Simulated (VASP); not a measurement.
K2NaScF5 (a cell with a defect): single point with PBE

K2NaScF5 (a cell with a defect):

```
K Sc F Na
1.0
     0.00000    4.25138    4.25138
     4.25138    0.00000    4.25138
     4.25138    4.25138    0.00000
K Sc F Na
2 1 5 1
Direct
  0.24371 0.24138 0.25895
  0.75844 0.75638 0.74382
  0.01438 0.98566 0.00141
  0.69056 0.30952 0.00108
  0.28537 0.79012 0.20050
  0.21005 0.71482 0.80222
  0.24920 0.22253 0.71302
  0.77752 0.75084 0.28964
  0.50181 0.49820 0.50138
```

```json
{
 "Program": "VASP 6.6.1",
 "Task": "single point",
 "Functional": "PBE",
 "Potentials or basis": "VASP PAW PBE potentials, release 64 (K_sv, Sc_sv, F, Na_pv)",
 "Cutoff": "520 eV",
 "k mesh": "3 × 3 × 3",
 "Occupations": "methfessel-paxton, width 0.15 eV",
 "Spin": "no spin polarisation",
 "Dipole correction": "no",
 "Further INCAR settings": "ALGO = Normal; EDIFF = 1e-07; NBANDS = 46"
}
```

```
Pressure               : 3.8 GPa
Largest force          : 0.096 eV/Å
Band gap on the k mesh : none (metal or under the smearing width)
```

Forces in eV/Å, atoms in the order of the input:
```
K    0.003 -0.007 -0.016
K    0.008 -0.002  0.019
Sc  -0.044  0.047  0.002
F    0.066 -0.069 -0.002
F    0.006  0.030 -0.009
F   -0.033 -0.007  0.007
F    0.005  0.008  0.055
F   -0.007 -0.004 -0.055
Na  -0.004  0.005  0.000
```

Stress tensor (GPa, compression positive):
```
 3.50 -0.77  0.00
-0.77  3.50 -0.01
 0.00 -0.01  4.55
```

Levels at points of the mesh, in eV from the Fermi level:
| k point | band 33 | band 34 | band 35 | band 36 | band 37 | band 38 |
| --- | --- | --- | --- | --- | --- | --- |
| (0.00, 0.00, 0.00) | -6.49 | -6.39 | -6.29 | -0.94 | 0.87 | 1.22 |

Wall time 3.2 min on 1 thread of Intel(R) Xeon(R) Platinum 8259CL CPU @ 2.50GHz (Skylake/Cascade Lake), with other jobs on the host, peak memory 0.36 GiB.

Caveat: the k mesh is coarse (spacing up to 0.43 Å⁻¹), so the values aren't converged; an odd number of electrons without spin polarisation forces a metal; a magnetic or distorted state may lie lower.
